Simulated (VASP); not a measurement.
# Ca3BiP (Pm-3m) in VASP: single point with PBEsol+D3(BJ)

Aim: the single point of Ca3BiP with PBEsol+D3(BJ).

All numbers are computed with VASP 6.6.1; they aren't measurements. Logs are shortened: lines on timing, memory, paths and dates and some standing lists are left out, and cuts for length are marked.

## 1. The cell of the first run

The structure is cubic, space group Pm-3m (No. 221). The conventional cell has a = 5.417 Å, b = 5.417 Å, c = 5.417 Å, α = 90.00°, β = 90.00°, γ = 90.00°. Ca (site symmetry 4/mmm) has 2 P at 2.71 Å within 3.6 Å. Within 5.0 Å of Bi (site symmetry m-3m) lie 12 Ca at 3.83 Å and 8 P at 4.69 Å. Within 3.6 Å of P (site symmetry m-3m) lie 6 Ca at 2.71 Å.

## 2. Single point, PBEsol+D3(BJ)

Input file INCAR:

```
SYSTEM = Ca3BiP
PREC     = Accurate       ! precision mode
ENCUT    = 500            ! plane-wave cutoff, eV
EDIFF    = 1E-6           ! SCF threshold, eV
ISMEAR   = -1             ! smearing method
SIGMA    = 0.1            ! smearing width, eV
LREAL    = .FALSE.        ! projectors in reciprocal space
LASPH    = .TRUE.         ! aspherical terms in the spheres
NELM     = 120            ! most SCF steps
ALGO     = Normal         ! electronic algorithm
ISIF     = 2              ! what is computed and relaxed
LWAVE    = .FALSE.        ! write WAVECAR
LCHARG   = .FALSE.        ! write CHGCAR
GGA      = PS             ! functional
IVDW     = 12             ! dispersion correction
NBANDS   = 33             ! bands
GGA_COMPAT= .FALSE.
```

Input file KPOINTS:

```
Automatic mesh
0
G
  4 4 4
  0 0 0
```

Input file POSCAR:

```
Ca3BiP
1.0
    5.4174662400      0.0000000000      0.0000000000
    0.0000000000      5.4174662400      0.0000000000
    0.0000000000      0.0000000000      5.4174662400
Ca Bi P
3 1 1
Direct
    0.0000000000      0.5000000000      0.5000000000
    0.5000000000      0.0000000000      0.5000000000
    0.5000000000      0.5000000000      0.0000000000
    0.0000000000      0.0000000000      0.0000000000
    0.5000000000      0.5000000000      0.5000000000
```

Potentials or basis: VASP PAW PBE potentials, release 64 (Ca_sv, Bi_d, P).

Launch:

```console
$ cat potpaw_PBE.64/Ca_sv/POTCAR potpaw_PBE.64/Bi_d/POTCAR potpaw_PBE.64/P/POTCAR > POTCAR
$ mpirun -np 1 vasp_std > vasp.out
```

OUTCAR:

```text
SYSTEM = Ca3BiP
   PREC = Accurate
   ENCUT = 500
   EDIFF = 1E-6
   ISMEAR = -1
   LREAL = .FALSE.
   LASPH = .TRUE.
   NELM = 120
   ISIF = 2
   GGA = PS
   IVDW = 12
 IVDW          = 12

 ion  position               nearest neighbor table
   1  0.000  0.500  0.500-   5 2.71   5 2.71
   2  0.500  0.000  0.500-   5 2.71   5 2.71
   3  0.500  0.500  0.000-   5 2.71   5 2.71
   4  0.000  0.000  0.000-
   5  0.500  0.500  0.500-   1 2.71   2 2.71   3 2.71   3 2.71   2 2.71   1 2.71

  LATTYP: Found a simple cubic cell.
 ALAT       =     5.4174662400

  Lattice vectors:

 A1 = (   5.4174662400,   0.0000000000,   0.0000000000)
 A2 = (   0.0000000000,   5.4174662400,   0.0000000000)
 A3 = (   0.0000000000,   0.0000000000,   5.4174662400)

Analysis of symmetry for initial positions (statically):
=====================================================================
 Subroutine PRICEL returns:
 Original cell was already a primitive cell.

 Routine SETGRP: Setting up the symmetry group for a
 simple cubic supercell.

 Subroutine GETGRP returns: Found 48 space group operations
 (whereof 48 operations were pure point group operations)
 out of a pool of 48 trial point group operations.

The static configuration has the point symmetry O_h .

Analysis of symmetry for dynamics (positions and initial velocities):
=====================================================================
 Subroutine PRICEL returns:
 Original cell was already a primitive cell.

 Routine SETGRP: Setting up the symmetry group for a
 simple cubic supercell.

 Subroutine GETGRP returns: Found 48 space group operations
 (whereof 48 operations were pure point group operations)
 out of a pool of 48 trial point group operations.

The dynamic configuration has the point symmetry O_h .

 Subroutine INISYM returns: Found 48 space group operations
 (whereof 48 operations are pure point group operations),
 and found     1 'primitive' translations

----------------------------------------------------------------------------------------

                                     Primitive cell

  volume of cell :     158.9969

  direct lattice vectors                    reciprocal lattice vectors
     5.417466240  0.000000000  0.000000000     0.184588137  0.000000000  0.000000000
     0.000000000  5.417466240  0.000000000     0.000000000  0.184588137  0.000000000
     0.000000000  0.000000000  5.417466240     0.000000000  0.000000000  0.184588137

  length of vectors
     5.417466240  5.417466240  5.417466240     0.184588137  0.184588137  0.184588137

  position of ions in fractional coordinates (direct lattice)
     0.000000000  0.500000000  0.500000000
     0.500000000  0.000000000  0.500000000
     0.500000000  0.500000000  0.000000000
     0.000000000  0.000000000  0.000000000
     0.500000000  0.500000000  0.500000000

  ion indices of the primitive-cell ions
   primitive index   ion index
                 1           1
                 2           2
                 3           3
                 4           4
                 5           5

----------------------------------------------------------------------------------------

 KPOINTS: Automatic mesh

Automatic generation of k-mesh.
 Grid dimensions read from file:
 generate k-points for:    4    4    4

 Generating k-lattice:

  Cartesian coordinates                     Fractional coordinates (reciprocal lattice)
     0.046147034  0.000000000  0.000000000     0.250000000  0.000000000  0.000000000
     0.000000000  0.046147034  0.000000000     0.000000000  0.250000000  0.000000000
     0.000000000  0.000000000  0.046147034     0.000000000  0.000000000  0.250000000

  Length of vectors
     0.046147034  0.046147034  0.046147034

  Shift w.r.t. Gamma in fractional coordinates (k-lattice)
     0.000000000  0.000000000  0.000000000

 Subroutine IBZKPT returns following result:
 ===========================================

 Found     10 irreducible k-points:

 Following reciprocal coordinates:
            Coordinates               Weight
  0.000000  0.000000  0.000000      1.000000
  0.250000  0.000000  0.000000      6.000000
  0.500000  0.000000  0.000000      3.000000
  0.250000  0.250000  0.000000     12.000000
  0.500000  0.250000  0.000000     12.000000
  0.500000  0.500000  0.000000      3.000000
  0.250000  0.250000  0.250000      8.000000
  0.500000  0.250000  0.250000     12.000000
  0.500000  0.500000  0.250000      6.000000
  0.500000  0.500000  0.500000      1.000000
   k-points           NKPTS =     10   k-points in BZ     NKDIM =     10   number of bands    NBANDS=     33
   number of dos      NEDOS =    301   number of ions     NIONS =      5
   total plane-waves  NPLWV =  64000
   dimension x,y,z NGX =    40 NGY =   40 NGZ =   40
   dimension x,y,z NGXF=    80 NGYF=   80 NGZF=   80
   ions per type =               3   1   1
   NGX,Y,Z   is equivalent  to a cutoff of  12.27, 12.27, 12.27 a.u.
   NGXF,Y,Z  is equivalent  to a cutoff of  24.55, 24.55, 24.55 a.u.
 SYSTEM =  Ca3BiP
   PREC   = accura    normal or accurate (medium, high low for compatibility)
   ISTART =      0    job   : 0-new  1-cont  2-samecut
   ICHARG =      2    charge: 1-file 2-atom 10-const
   ISPIN  =      1    spin polarized calculation?
   LNONCOLLINEAR =      F non collinear calculations
   LSORBIT =      F    spin-orbit coupling
   LASPH  =      T    aspherical Exc in radial PAW
   ENCUT  =  500.0 eV  36.75 Ry    6.06 a.u.   9.88  9.88  9.88*2*pi/ulx,y,z
   NELM   =    120;   NELMIN=  2; NELMDL= -5     # of ELM steps
   EDIFF  = 0.1E-05   stopping-criterion for ELM
   LREAL  =      F    real-space projection
   EDIFFG = 0.1E-04   stopping-criterion for IOM
   NSW    =      0    number of steps for IOM
   IBRION =     -1    ionic relax: 0-MD 1-quasi-New 2-CG
   NFREE  =      0    steps in history (QN), initial steepest desc. (CG)
   ISIF   =      2    stress and relaxation
   ISYM   =      2    0-nonsym 1-usesym 2-fastsym
   POTIM  = 0.5000    time-step for ionic-motion
   TEBEG  =    0.0;   TEEND  =   0.0 temperature during run
   PSTRESS=    0.0 pullay stress
   NELECT =      50.0000    total number of electrons
   NUPDOWN=      -1.0000    fix difference up-down
   EMIN   =  10.00;   EMAX   =-10.00  energy-range for DOS
   EFERMI =   0.00;   METHOD = LEGACY
   ISMEAR =    -1;   SIGMA  =   0.10  broadening in eV -4-tet -1-fermi 0-gaus
   EFERMI_NEDOS =   21; number of points for ismear=-14 and -15
   IALGO  =     38    algorithm
   IMIX   =      4    mixing-type and parameters
     AMIX     =   0.40;   BMIX     =  1.00
     AMIX_MAG =   1.60;   BMIX_MAG =  1.00
  volume/ion in A,a.u.               =      31.80       214.59
  Fermi-wavevector in a.u.,A,eV,Ry     =   1.113274  2.103782 16.862766  1.239378
  Thomas-Fermi vector in A             =   2.249857
   LORBIT       =      0    0 simple, 1 ext, 2 COOP (PROOUT), +10 PAW based schemes
   GGA     = PS    functional components
   LHFCALC =     F    Hartree Fock is set to
   AEXX    =    0.0000 exact exchange contribution
   IVDW    =    12    specifies the selected vdW correction
   LEPSILON=     F    determine dielectric tensor
   LRPA    =     F    only Hartree local field effects (RPA)
 non-spin polarized calculation
  energy-cutoff  :      500.00
  volume of cell :      159.00
 maximum number of plane-waves:      4076
 NGX is ok and might be reduce to    40
   NGX = 19   NGY = 19   NGZ = 19

 number of electron      50.0000007 magnetization

 Free energy of the ion-electron system (eV)
  ---------------------------------------------------
  ext. energy  EPLUGINS =         0.00000000
  ---------------------------------------------------
  free energy    TOTEN  =       -21.36463341 eV

  energy without entropy =      -21.35646047  energy(sigma->0) =      -21.36054694

 E-fermi :   3.6138     XC(G=0):  -8.7752

 val. band max:        3.5351658872   @ k =   0.0000   0.0000   0.0000
 cond. band min:       4.0387213125   @ k =   0.0000   0.0000   0.0000
 fundamental gap:      0.5035554253
 Fermi energy:         3.6138117967

 k-point     1 :       0.0000    0.0000    0.0000
  band No.  band energies     occupation
      1     -37.5842      2.00000
      2     -37.5632      2.00000
      3     -37.5632      2.00000
      4     -18.7591      2.00000
      5     -18.7591      2.00000
      6     -18.7591      2.00000
[... 25 lines left out ...]
     32       6.9121      0.00000
     33       6.9135      0.00000

 k-point     2 :       0.2500    0.0000    0.0000
  band No.  band energies     occupation
      1     -37.5815      2.00000
      2     -37.5659      2.00000
      3     -37.5632      2.00000
      4     -18.7502      2.00000
      5     -18.7502      2.00000
      6     -18.7460      2.00000
[... 25 lines left out ...]
     32       6.6550      0.00000
     33       6.9331      0.00000

 k-point     3 :       0.5000    0.0000    0.0000
  band No.  band energies     occupation
      1     -37.5772      2.00000
      2     -37.5701      2.00000
      3     -37.5632      2.00000
      4     -18.7384      2.00000
      5     -18.7384      2.00000
      6     -18.7263      2.00000
[... 25 lines left out ...]
     32       6.3588      0.00000
     33       6.6718      0.00000

 k-point     4 :       0.2500    0.2500    0.0000
  band No.  band energies     occupation
      1     -37.5791      2.00000
      2     -37.5667      2.00000
      3     -37.5647      2.00000
      4     -18.7588      2.00000
      5     -18.7410      2.00000
      6     -18.7277      2.00000
[... 169 lines left out ...]
     32       6.7380      0.00000
     33       6.7463      0.00000

 k-point     9 :       0.5000    0.5000    0.2500
  band No.  band energies     occupation
      1     -37.5701      2.00000
      2     -37.5700      2.00000
      3     -37.5700      2.00000
      4     -18.7747      2.00000
      5     -18.7676      2.00000
      6     -18.7517      2.00000
[... 25 lines left out ...]
     32       6.4674      0.00000
     33       7.0263      0.00000

 k-point    10 :       0.5000    0.5000    0.5000
  band No.  band energies     occupation
      1     -37.5700      2.00000
      2     -37.5700      2.00000
      3     -37.5700      2.00000
      4     -18.8066      2.00000
      5     -18.7664      2.00000
      6     -18.7664      2.00000
[... 25 lines left out ...]
     32       6.2622      0.00000
     33       7.3396      0.00000

------------------------ aborting loop because EDIFF is reached ----------------------------------------

 Edisp (eV)   -1.59733

 E8    (eV) :    -1.1242

  FORCE on cell =-STRESS in cart. coord.  units (eV):
  Direction    XX          YY          ZZ          XY          YZ          ZX
  --------------------------------------------------------------------------------------
  -------------------------------------------------------------------------------------
  Total      -2.91598    -2.91598    -2.91598     0.00000     0.00000    -0.00000
  in kB     -29.38374   -29.38374   -29.38374     0.00000     0.00000    -0.00000
  external pressure =      -29.38 kB  Pullay stress =        0.00 kB

 VOLUME and BASIS-vectors are now :
 -----------------------------------------------------------------------------
  energy-cutoff  :      500.00
  volume of cell :      159.00
      direct lattice vectors                 reciprocal lattice vectors
     5.417466240  0.000000000  0.000000000     0.184588137  0.000000000  0.000000000
     0.000000000  5.417466240  0.000000000     0.000000000  0.184588137  0.000000000
     0.000000000  0.000000000  5.417466240     0.000000000  0.000000000  0.184588137

 POSITION                                       TOTAL-FORCE (eV/Angst)
 -----------------------------------------------------------------------------------
      0.00000      2.70873      2.70873         0.000000      0.000000      0.000000
      2.70873      0.00000      2.70873         0.000000      0.000000      0.000000
      2.70873      2.70873      0.00000         0.000000      0.000000      0.000000
      0.00000      0.00000      0.00000         0.000000      0.000000      0.000000
      2.70873      2.70873      2.70873         0.000000      0.000000      0.000000
 -----------------------------------------------------------------------------------
    total drift:                               -0.000000     -0.000000     -0.000000

  FREE ENERGIE OF THE ION-ELECTRON SYSTEM (eV)
  ---------------------------------------------------
  free  energy   TOTEN  =       -22.9619643558 eV

  energy  without entropy=      -22.9537914145  energy(sigma->0) =      -22.95787789
```

Wall time 60 s (1 thread of Intel Xeon 8481C, shared host); peak memory 0.26 GiB.

What came out:

```yaml
Free_energy: -22.9620 eV
Pressure: -2.9 GPa
Band_gap_on_the_k_mesh: 0.04 eV
Dispersion_energy_per_atom: -0.319 eV
```

Levels at points of the mesh, in eV from the valence-band top:
| k point | band 21 | band 22 | band 23 | band 24 | band 25 | band 26 | band 27 | band 28 | band 29 | band 30 |
| --- | --- | --- | --- | --- | --- | --- | --- | --- | --- | --- |
| (0.00, 0.00, 0.00) | -1.92 | -1.92 | 0.00 | 0.00 | 0.00 | 0.04 | 0.54 | 0.54 | 0.94 | 0.94 |
| (0.50, 0.00, 0.00) | -2.46 | -1.81 | -1.81 | -1.00 | -1.00 | 1.22 | 1.30 | 1.41 | 2.49 | 2.61 |
| (0.50, 0.50, 0.00) | -3.48 | -1.98 | -1.32 | -1.32 | -0.93 | 1.65 | 1.65 | 1.66 | 1.67 | 2.56 |
| (0.50, 0.50, 0.50) | -3.23 | -3.23 | -1.74 | -1.74 | -1.74 | 1.86 | 1.86 | 1.86 | 2.39 | 2.76 |

Caveat: three body term missing; the smearing spreads over this small gap; the PAW data sets were made with another functional, which shifts forces and pressure a little; spin-orbit coupling is left out, which moves the levels of the heavy elements.

The gap in the log of VASP goes by the Fermi energy; the results here count the filled bands.